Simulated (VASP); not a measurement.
# Se (Cmcm) in VASP: notebook, part 4 of 6

VASP 6.6.1. Earlier steps stand in the parts before.

## 50. Equation of state, PBE, 26.76 Å³/atom

File INCAR:

```
SYSTEM = Se
ADDGRID = .FALSE.
ALGO = Normal
EDIFF = 1E-6
ENCUT = 460
GGA = PE
ISIF = 2
ISMEAR = 0
LASPH = .TRUE.
LCHARG = .FALSE.
LREAL = .FALSE.
LWAVE = .FALSE.
NELM = 100
PREC = Normal
SIGMA = 0.05
```

File KPOINTS:

```
k-points
0
G
  6 6 4
  0 0 0
```

File POSCAR:

```
Se
1.0
    1.4080749757     -4.0789954923      0.0000000000
    1.4080749757      4.0789954923      0.0000000000
    0.0000000000      0.0000000000      4.6591119094
Se
2
Direct
    0.0643446800      0.9356553200      0.2500000000
    0.9356553200      0.0643446800      0.7500000000
```

The run is started by

```sh
$ cat potpaw_PBE.64/Se/POTCAR > POTCAR
$ mpirun -np 1 vasp_std > vasp.out
```

It took 5.1 s on 1 thread of Intel Xeon Platinum 8488C (Sapphire Rapids), shared host; peak memory 0.14 GiB.

The run converged, but some of its settings lie outside the range that counts as converged, so its numbers aren't taken as properties of the crystal.

Results:

```yaml
Free_energy: -6.6609 eV
Pressure: -0.1 GPa
Largest_force: 0.449 eV/Å
Band_gap_on_the_k_mesh: none (metal or under the smearing width)
```

Caveat: the k mesh is coarse (spacing up to 0.39 Å⁻¹), so the values aren't converged.

## 51. Equation of state, PBE, 25.20 Å³/atom

Changes to INCAR since step 50:

```diff
@@ -10,6 +10,6 @@
 LCHARG = .FALSE.
-LREAL = .FALSE.
+LREAL = Auto
 LWAVE = .FALSE.
 NELM = 100
-PREC = Normal
+PREC = Accurate
 SIGMA = 0.05
```

KPOINTS is that of step 50.

File POSCAR:

```
Se
1.0
    1.3801849375     -3.9982019677      0.0000000000
    1.3801849375      3.9982019677      0.0000000000
    0.0000000000      0.0000000000      4.5668278966
Se
2
Direct
    0.0643446800      0.9356553200      0.2500000000
    0.9356553200      0.0643446800      0.7500000000
```

Potentials or basis: VASP PAW PBE potentials, release 64 (Se).

The run is started by

```sh
$ cat potpaw_PBE.64/Se/POTCAR > POTCAR
$ mpirun -np 1 vasp_std > vasp.out
```

Run time: 14 s. Hardware: 1 thread of Intel Xeon Platinum 8488C (Sapphire Rapids), shared host; peak memory 0.16 GiB.

These settings aren't checked as converged: the numbers below hold their error.

What came out:

- Free energy: -6.6288 eV
- Pressure: 3.6 GPa
- Largest force: 0.196 eV/Å
- Band gap on the k mesh: none (metal or under the smearing width)

Caveat: the k mesh is coarse (spacing up to 0.40 Å⁻¹), so the values aren't converged.

## 52. Equation of state, PBE, 26.76 Å³/atom

INCAR is that of step 51.

KPOINTS is that of step 51.

File POSCAR:

```
Se
1.0
    1.4080749757     -4.0789954923      0.0000000000
    1.4080749757      4.0789954923      0.0000000000
    0.0000000000      0.0000000000      4.6591119094
Se
2
Direct
    0.0643446800      0.9356553200      0.2500000000
    0.9356553200      0.0643446800      0.7500000000
```

The run is started by

```sh
$ cat potpaw_PBE.64/Se/POTCAR > POTCAR
$ mpirun -np 1 vasp_std > vasp.out
```

It took 17 s on 1 thread of Intel Xeon Platinum 8488C (Sapphire Rapids), shared host; peak memory 0.16 GiB.

These settings aren't checked as converged: the numbers below hold their error.

What came out:

```
Free energy            : -6.6612 eV
Pressure               : -0.1 GPa
Largest force          : 0.448 eV/Å
Band gap on the k mesh : none (metal or under the smearing width)
```

Caveat: the k mesh is coarse (spacing up to 0.39 Å⁻¹), so the values aren't converged.

## 53. Equation of state, PBE, 25.20 Å³/atom

Changes to INCAR since step 52:

```diff
@@ -3,3 +3,3 @@
 ALGO = Normal
-EDIFF = 1E-6
+EDIFF = 0.01
 ENCUT = 460
@@ -10,3 +10,3 @@
 LCHARG = .FALSE.
-LREAL = Auto
+LREAL = .FALSE.
 LWAVE = .FALSE.
```

KPOINTS is that of step 52.

File POSCAR:

```
Se
1.0
    1.3801849375     -3.9982019677      0.0000000000
    1.3801849375      3.9982019677      0.0000000000
    0.0000000000      0.0000000000      4.5668278966
Se
2
Direct
    0.0643446800      0.9356553200      0.2500000000
    0.9356553200      0.0643446800      0.7500000000
```

The run is started by

```sh
$ cat potpaw_PBE.64/Se/POTCAR > POTCAR
$ mpirun -np 1 vasp_std > vasp.out
```

It took 6.3 s on 1 thread of Intel Xeon Platinum 8488C (Sapphire Rapids), shared host; peak memory 0.17 GiB.

These settings aren't checked as converged: the numbers below hold their error.

What came out:

```yaml
Free_energy: -6.6289 eV
Pressure: 3.7 GPa
Largest_force: 0.172 eV/Å
Band_gap_on_the_k_mesh: none (metal or under the smearing width)
```

Caveat: the k mesh is coarse (spacing up to 0.40 Å⁻¹), so the values aren't converged.

## 54. Equation of state, PBE, 26.76 Å³/atom

INCAR is that of step 53.

KPOINTS is that of step 53.

File POSCAR:

```
Se
1.0
    1.4080749757     -4.0789954923      0.0000000000
    1.4080749757      4.0789954923      0.0000000000
    0.0000000000      0.0000000000      4.6591119094
Se
2
Direct
    0.0643446800      0.9356553200      0.2500000000
    0.9356553200      0.0643446800      0.7500000000
```

Potentials or basis: VASP PAW PBE potentials, release 64 (Se).

The run is started by

```sh
$ cat potpaw_PBE.64/Se/POTCAR > POTCAR
$ mpirun -np 1 vasp_std > vasp.out
```

Run time: 7.4 s. Hardware: 1 thread of Intel Xeon Platinum 8488C (Sapphire Rapids), shared host; peak memory 0.17 GiB.

The run converged, but some of its settings lie outside the range that counts as converged, so its numbers aren't taken as properties of the crystal.

Results:

| Quantity | Value |
| --- | --- |
| Free energy | -6.6615 eV |
| Pressure | 0.1 GPa |
| Largest force | 0.422 eV/Å |
| Band gap on the k mesh | none (metal or under the smearing width) |

Caveat: the k mesh is coarse (spacing up to 0.39 Å⁻¹), so the values aren't converged.

## 55. Equation of state, PBE, 25.20 Å³/atom

Changes to INCAR since step 54:

```diff
@@ -3,3 +3,3 @@
 ALGO = Normal
-EDIFF = 0.01
+EDIFF = 0.001
 ENCUT = 460
```

KPOINTS is that of step 54.

File POSCAR:

```
Se
1.0
    1.3801849375     -3.9982019677      0.0000000000
    1.3801849375      3.9982019677      0.0000000000
    0.0000000000      0.0000000000      4.5668278966
Se
2
Direct
    0.0643446800      0.9356553200      0.2500000000
    0.9356553200      0.0643446800      0.7500000000
```

The run is started by

```sh
$ cat potpaw_PBE.64/Se/POTCAR > POTCAR
$ mpirun -np 1 vasp_std > vasp.out
```

Wall time 7.4 s (1 thread of Intel Xeon Platinum 8488C (Sapphire Rapids), shared host); peak memory 0.17 GiB.

These settings aren't checked as converged: the numbers below hold their error.

Results:

```
Free energy            : -6.6287 eV
Pressure               : 3.6 GPa
Largest force          : 0.206 eV/Å
Band gap on the k mesh : none (metal or under the smearing width)
```

Caveat: the k mesh is coarse (spacing up to 0.40 Å⁻¹), so the values aren't converged.

## 56. Equation of state, PBE, 26.76 Å³/atom

INCAR is that of step 55.

KPOINTS is that of step 55.

File POSCAR:

```
Se
1.0
    1.4080749757     -4.0789954923      0.0000000000
    1.4080749757      4.0789954923      0.0000000000
    0.0000000000      0.0000000000      4.6591119094
Se
2
Direct
    0.0643446800      0.9356553200      0.2500000000
    0.9356553200      0.0643446800      0.7500000000
```

The run is started by

```sh
$ cat potpaw_PBE.64/Se/POTCAR > POTCAR
$ mpirun -np 1 vasp_std > vasp.out
```

It took 8.2 s on 1 thread of Intel Xeon Platinum 8488C (Sapphire Rapids), shared host; peak memory 0.17 GiB.

The run converged, but some of its settings lie outside the range that counts as converged, so its numbers aren't taken as properties of the crystal.

What came out:

| Item | Value |
| --- | --- |
| Free energy | -6.6610 eV |
| Pressure | -0.1 GPa |
| Largest force | 0.450 eV/Å |
| Band gap on the k mesh | none (metal or under the smearing width) |

Caveat: the k mesh is coarse (spacing up to 0.39 Å⁻¹), so the values aren't converged.

## 57. Equation of state, PBE, 25.20 Å³/atom

Changes to INCAR since step 56:

```diff
@@ -3,3 +3,3 @@
 ALGO = Normal
-EDIFF = 0.001
+EDIFF = 1E-4
 ENCUT = 460
```

KPOINTS is that of step 56.

File POSCAR:

```
Se
1.0
    1.3801849375     -3.9982019677      0.0000000000
    1.3801849375      3.9982019677      0.0000000000
    0.0000000000      0.0000000000      4.5668278966
Se
2
Direct
    0.0643446800      0.9356553200      0.2500000000
    0.9356553200      0.0643446800      0.7500000000
```

Potentials or basis: VASP PAW PBE potentials, release 64 (Se).

The run is started by

```sh
$ cat potpaw_PBE.64/Se/POTCAR > POTCAR
$ mpirun -np 1 vasp_std > vasp.out
```

Run time: 8.4 s. Hardware: 1 thread of Intel Xeon Platinum 8488C (Sapphire Rapids), shared host; peak memory 0.17 GiB.

These settings aren't checked as converged: the numbers below hold their error.

Results:

```
Free energy            : -6.6285 eV
Pressure               : 3.6 GPa
Largest force          : 0.197 eV/Å
Band gap on the k mesh : none (metal or under the smearing width)
```

Caveat: the k mesh is coarse (spacing up to 0.40 Å⁻¹), so the values aren't converged.

## 58. Equation of state, PBE, 26.76 Å³/atom

INCAR is that of step 57.

KPOINTS is that of step 57.

File POSCAR:

```
Se
1.0
    1.4080749757     -4.0789954923      0.0000000000
    1.4080749757      4.0789954923      0.0000000000
    0.0000000000      0.0000000000      4.6591119094
Se
2
Direct
    0.0643446800      0.9356553200      0.2500000000
    0.9356553200      0.0643446800      0.7500000000
```

The run is started by

```sh
$ cat potpaw_PBE.64/Se/POTCAR > POTCAR
$ mpirun -np 1 vasp_std > vasp.out
```

Wall time 8.8 s (1 thread of Intel Xeon Platinum 8488C (Sapphire Rapids), shared host); peak memory 0.17 GiB.

The run converged, but some of its settings lie outside the range that counts as converged, so its numbers aren't taken as properties of the crystal.

What came out:

```
Free energy            : -6.6609 eV
Pressure               : -0.1 GPa
Largest force          : 0.452 eV/Å
Band gap on the k mesh : none (metal or under the smearing width)
```

Caveat: the k mesh is coarse (spacing up to 0.39 Å⁻¹), so the values aren't converged.

## 59. Equation of state, PBE, 25.20 Å³/atom

Changes to INCAR since step 58:

```diff
@@ -3,3 +3,3 @@
 ALGO = Normal
-EDIFF = 1E-4
+EDIFF = 1E-5
 ENCUT = 460
```

KPOINTS is that of step 58.

File POSCAR:

```
Se
1.0
    1.3801849375     -3.9982019677      0.0000000000
    1.3801849375      3.9982019677      0.0000000000
    0.0000000000      0.0000000000      4.5668278966
Se
2
Direct
    0.0643446800      0.9356553200      0.2500000000
    0.9356553200      0.0643446800      0.7500000000
```

The run is started by

```sh
$ cat potpaw_PBE.64/Se/POTCAR > POTCAR
$ mpirun -np 1 vasp_std > vasp.out
```

It took 9.6 s on 1 thread of Intel Xeon Platinum 8488C (Sapphire Rapids), shared host; peak memory 0.17 GiB.

These settings aren't checked as converged: the numbers below hold their error.

Results:

```
Free energy            : -6.6285 eV
Pressure               : 3.6 GPa
Largest force          : 0.198 eV/Å
Band gap on the k mesh : none (metal or under the smearing width)
```

Caveat: the k mesh is coarse (spacing up to 0.40 Å⁻¹), so the values aren't converged.

## 60. Equation of state, PBE, 26.76 Å³/atom

INCAR is that of step 59.

KPOINTS is that of step 59.

File POSCAR:

```
Se
1.0
    1.4080749757     -4.0789954923      0.0000000000
    1.4080749757      4.0789954923      0.0000000000
    0.0000000000      0.0000000000      4.6591119094
Se
2
Direct
    0.0643446800      0.9356553200      0.2500000000
    0.9356553200      0.0643446800      0.7500000000
```

Potentials or basis: VASP PAW PBE potentials, release 64 (Se).

The run is started by

```sh
$ cat potpaw_PBE.64/Se/POTCAR > POTCAR
$ mpirun -np 1 vasp_std > vasp.out
```

It took 9 s on 1 thread of Intel Xeon Platinum 8488C (Sapphire Rapids), shared host; peak memory 0.17 GiB.

The run converged, but some of its settings lie outside the range that counts as converged, so its numbers aren't taken as properties of the crystal.

Results:

| Property | Result |
| --- | --- |
| Free energy | -6.6610 eV |
| Pressure | -0.1 GPa |
| Largest force | 0.450 eV/Å |
| Band gap on the k mesh | none (metal or under the smearing width) |

Caveat: the k mesh is coarse (spacing up to 0.39 Å⁻¹), so the values aren't converged.

## 61. Equation of state, PBE, 25.20 Å³/atom

Changes to INCAR since step 60:

```diff
@@ -1,5 +1,5 @@
 SYSTEM = Se
-ADDGRID = .FALSE.
+ADDGRID = .TRUE.
 ALGO = Normal
-EDIFF = 1E-5
+EDIFF = 1E-6
 ENCUT = 460
```

KPOINTS is that of step 60.

File POSCAR:

```
Se
1.0
    1.3801849375     -3.9982019677      0.0000000000
    1.3801849375      3.9982019677      0.0000000000
    0.0000000000      0.0000000000      4.5668278966
Se
2
Direct
    0.0643446800      0.9356553200      0.2500000000
    0.9356553200      0.0643446800      0.7500000000
```

The run is started by

```sh
$ cat potpaw_PBE.64/Se/POTCAR > POTCAR
$ mpirun -np 1 vasp_std > vasp.out
```

Wall time 14 s (1 thread of Intel Xeon Platinum 8488C (Sapphire Rapids), shared host); peak memory 0.26 GiB.

These settings aren't checked as converged: the numbers below hold their error.

Results:

```yaml
Free_energy: -6.6285 eV
Pressure: 3.6 GPa
Largest_force: 0.198 eV/Å
Band_gap_on_the_k_mesh: none (metal or under the smearing width)
```

Caveat: the k mesh is coarse (spacing up to 0.40 Å⁻¹), so the values aren't converged.

## 62. Equation of state, PBE, 26.76 Å³/atom

INCAR is that of step 61.

KPOINTS is that of step 61.

File POSCAR:

```
Se
1.0
    1.4080749757     -4.0789954923      0.0000000000
    1.4080749757      4.0789954923      0.0000000000
    0.0000000000      0.0000000000      4.6591119094
Se
2
Direct
    0.0643446800      0.9356553200      0.2500000000
    0.9356553200      0.0643446800      0.7500000000
```

The run is started by

```sh
$ cat potpaw_PBE.64/Se/POTCAR > POTCAR
$ mpirun -np 1 vasp_std > vasp.out
```

It took 17 s on 1 thread of Intel Xeon Platinum 8488C (Sapphire Rapids), shared host; peak memory 0.25 GiB.

These settings aren't checked as converged: the numbers below hold their error.

What came out:

```
Free energy            : -6.6609 eV
Pressure               : -0.1 GPa
Largest force          : 0.448 eV/Å
Band gap on the k mesh : none (metal or under the smearing width)
```

Caveat: the k mesh is coarse (spacing up to 0.39 Å⁻¹), so the values aren't converged.

## 63. Equation of state, PBE, 25.20 Å³/atom

Changes to INCAR since step 62:

```diff
@@ -1,3 +1,3 @@
 SYSTEM = Se
-ADDGRID = .TRUE.
+ADDGRID = .FALSE.
 ALGO = Normal
@@ -8,3 +8,3 @@
 ISMEAR = 0
-LASPH = .TRUE.
+LASPH = .FALSE.
 LCHARG = .FALSE.
```

KPOINTS is that of step 62.

File POSCAR:

```
Se
1.0
    1.3801849375     -3.9982019677      0.0000000000
    1.3801849375      3.9982019677      0.0000000000
    0.0000000000      0.0000000000      4.5668278966
Se
2
Direct
    0.0643446800      0.9356553200      0.2500000000
    0.9356553200      0.0643446800      0.7500000000
```

Potentials or basis: VASP PAW PBE potentials, release 64 (Se).

The run is started by

```sh
$ cat potpaw_PBE.64/Se/POTCAR > POTCAR
$ mpirun -np 1 vasp_std > vasp.out
```

Run time: 9.1 s. Hardware: 1 thread of Intel Xeon Platinum 8488C (Sapphire Rapids), shared host; peak memory 0.17 GiB.

The run converged, but some of its settings lie outside the range that counts as converged, so its numbers aren't taken as properties of the crystal.

What came out:

```yaml
Free_energy: -6.6228 eV
Pressure: 3.6 GPa
Largest_force: 0.189 eV/Å
Band_gap_on_the_k_mesh: none (metal or under the smearing width)
```

Caveat: the k mesh is coarse (spacing up to 0.40 Å⁻¹), so the values aren't converged.

## 64. Equation of state, PBE, 26.76 Å³/atom

INCAR is that of step 63.

KPOINTS is that of step 63.

File POSCAR:

```
Se
1.0
    1.4080749757     -4.0789954923      0.0000000000
    1.4080749757      4.0789954923      0.0000000000
    0.0000000000      0.0000000000      4.6591119094
Se
2
Direct
    0.0643446800      0.9356553200      0.2500000000
    0.9356553200      0.0643446800      0.7500000000
```

The run is started by

```sh
$ cat potpaw_PBE.64/Se/POTCAR > POTCAR
$ mpirun -np 1 vasp_std > vasp.out
```

It took 12 s on 1 thread of Intel Xeon Platinum 8488C (Sapphire Rapids), shared host; peak memory 0.17 GiB.

These settings aren't checked as converged: the numbers below hold their error.

What came out:

```yaml
Free_energy: -6.6553 eV
Pressure: -0.1 GPa
Largest_force: 0.440 eV/Å
Band_gap_on_the_k_mesh: none (metal or under the smearing width)
```

Caveat: the k mesh is coarse (spacing up to 0.39 Å⁻¹), so the values aren't converged.

## 65. Equation of state, PBE, 25.20 Å³/atom

File INCAR:

```
SYSTEM = Se
ADDGRID = .FALSE.
ALGO = Normal
EDIFF = 1E-4
ENCUT = 460
GGA = PE
ISIF = 2
ISMEAR = 0
LASPH = .TRUE.
LCHARG = .FALSE.
LREAL = Auto
LWAVE = .FALSE.
NELM = 100
PREC = Normal
SIGMA = 0.05
```

KPOINTS is that of step 64.

File POSCAR:

```
Se
1.0
    1.3801849375     -3.9982019677      0.0000000000
    1.3801849375      3.9982019677      0.0000000000
    0.0000000000      0.0000000000      4.5668278966
Se
2
Direct
    0.0643446800      0.9356553200      0.2500000000
    0.9356553200      0.0643446800      0.7500000000
```

The run is started by

```sh
$ cat potpaw_PBE.64/Se/POTCAR > POTCAR
$ mpirun -np 1 vasp_std > vasp.out
```

It took 5.4 s on 1 thread of Intel Xeon Platinum 8488C (Sapphire Rapids), shared host; peak memory 0.14 GiB.

These settings aren't checked as converged: the numbers below hold their error.

Results:

```yaml
Free_energy: -6.6286 eV
Pressure: 3.6 GPa
Largest_force: 0.201 eV/Å
Band_gap_on_the_k_mesh: none (metal or under the smearing width)
```

Caveat: the k mesh is coarse (spacing up to 0.40 Å⁻¹), so the values aren't converged.

## 66. Equation of state, PBE, 26.76 Å³/atom

INCAR is that of step 65.

KPOINTS is that of step 65.

File POSCAR:

```
Se
1.0
    1.4080749757     -4.0789954923      0.0000000000
    1.4080749757      4.0789954923      0.0000000000
    0.0000000000      0.0000000000      4.6591119094
Se
2
Direct
    0.0643446800      0.9356553200      0.2500000000
    0.9356553200      0.0643446800      0.7500000000
```

Potentials or basis: VASP PAW PBE potentials, release 64 (Se).

The run is started by

```sh
$ cat potpaw_PBE.64/Se/POTCAR > POTCAR
$ mpirun -np 1 vasp_std > vasp.out
```

It took 5 s on 1 thread of Intel Xeon Platinum 8488C (Sapphire Rapids), shared host; peak memory 0.14 GiB.

These settings aren't checked as converged: the numbers below hold their error.

What came out:

- Free energy: -6.6615 eV
- Pressure: -0.1 GPa
- Largest force: 0.454 eV/Å
- Band gap on the k mesh: none (metal or under the smearing width)

Caveat: the k mesh is coarse (spacing up to 0.39 Å⁻¹), so the values aren't converged.

## 67. Equation of state, PBE, 25.20 Å³/atom

File INCAR:

```
SYSTEM = Se
ADDGRID = .FALSE.
ALGO = Normal
EDIFF = 1E-6
ENCUT = 400
GGA = PE
ISIF = 2
ISMEAR = 0
LASPH = .TRUE.
LCHARG = .FALSE.
LREAL = .FALSE.
LWAVE = .FALSE.
NELM = 100
PREC = Accurate
SIGMA = 0.05
```

File KPOINTS:

```
k-points
0
G
  7 7 4
  0 0 0
```

File POSCAR:

```
Se
1.0
    1.3801849375     -3.9982019677      0.0000000000
    1.3801849375      3.9982019677      0.0000000000
    0.0000000000      0.0000000000      4.5668278966
Se
2
Direct
    0.0643446800      0.9356553200      0.2500000000
    0.9356553200      0.0643446800      0.7500000000
```

The run is started by

```sh
$ cat potpaw_PBE.64/Se/POTCAR > POTCAR
$ mpirun -np 1 vasp_std > vasp.out
```

Wall time 9.2 s (1 thread of Intel Xeon Platinum 8488C (Sapphire Rapids), shared host); peak memory 0.15 GiB.

These settings aren't checked as converged: the numbers below hold their error.

What came out:

| Item | Value |
| --- | --- |
| Free energy | -6.6247 eV |
| Pressure | 4.0 GPa |
| Largest force | 0.092 eV/Å |
| Band gap on the k mesh | none (metal or under the smearing width) |

## 68. Equation of state, PBE, 26.76 Å³/atom

INCAR is that of step 67.

KPOINTS is that of step 67.

File POSCAR:

```
Se
1.0
    1.4080749757     -4.0789954923      0.0000000000
    1.4080749757      4.0789954923      0.0000000000
    0.0000000000      0.0000000000      4.6591119094
Se
2
Direct
    0.0643446800      0.9356553200      0.2500000000
    0.9356553200      0.0643446800      0.7500000000
```

The run is started by

```sh
$ cat potpaw_PBE.64/Se/POTCAR > POTCAR
$ mpirun -np 1 vasp_std > vasp.out
```

Wall time 9.1 s (1 thread of Intel Xeon Platinum 8488C (Sapphire Rapids), shared host); peak memory 0.16 GiB.

These settings aren't checked as converged: the numbers below hold their error.

What came out:

| Property | Result |
| --- | --- |
| Free energy | -6.6640 eV |
| Pressure | 0.2 GPa |
| Largest force | 0.176 eV/Å |
| Band gap on the k mesh | none (metal or under the smearing width) |

## 69. Equation of state, PBE, 25.20 Å³/atom

Changes to INCAR since step 68:

```diff
@@ -4,3 +4,3 @@
 EDIFF = 1E-6
-ENCUT = 400
+ENCUT = 520
 GGA = PE
```

File KPOINTS:

```
k-points
0
G
  6 6 4
  0 0 0
```

File POSCAR:

```
Se
1.0
    1.3801849375     -3.9982019677      0.0000000000
    1.3801849375      3.9982019677      0.0000000000
    0.0000000000      0.0000000000      4.5668278966
Se
2
Direct
    0.0643446800      0.9356553200      0.2500000000
    0.9356553200      0.0643446800      0.7500000000
```

Potentials or basis: VASP PAW PBE potentials, release 64 (Se).

The run is started by

```sh
$ cat potpaw_PBE.64/Se/POTCAR > POTCAR
$ mpirun -np 1 vasp_std > vasp.out
```

Run time: 9.7 s. Hardware: 1 thread of Intel Xeon Platinum 8488C (Sapphire Rapids), shared host; peak memory 0.18 GiB.

The run converged, but some of its settings lie outside the range that counts as converged, so its numbers aren't taken as properties of the crystal.

What came out:

```yaml
Free_energy: -6.6286 eV
Pressure: 3.6 GPa
Largest_force: 0.198 eV/Å
Band_gap_on_the_k_mesh: none (metal or under the smearing width)
```

Caveat: the k mesh is coarse (spacing up to 0.40 Å⁻¹), so the values aren't converged.

(Continued in part 5 of 6.)
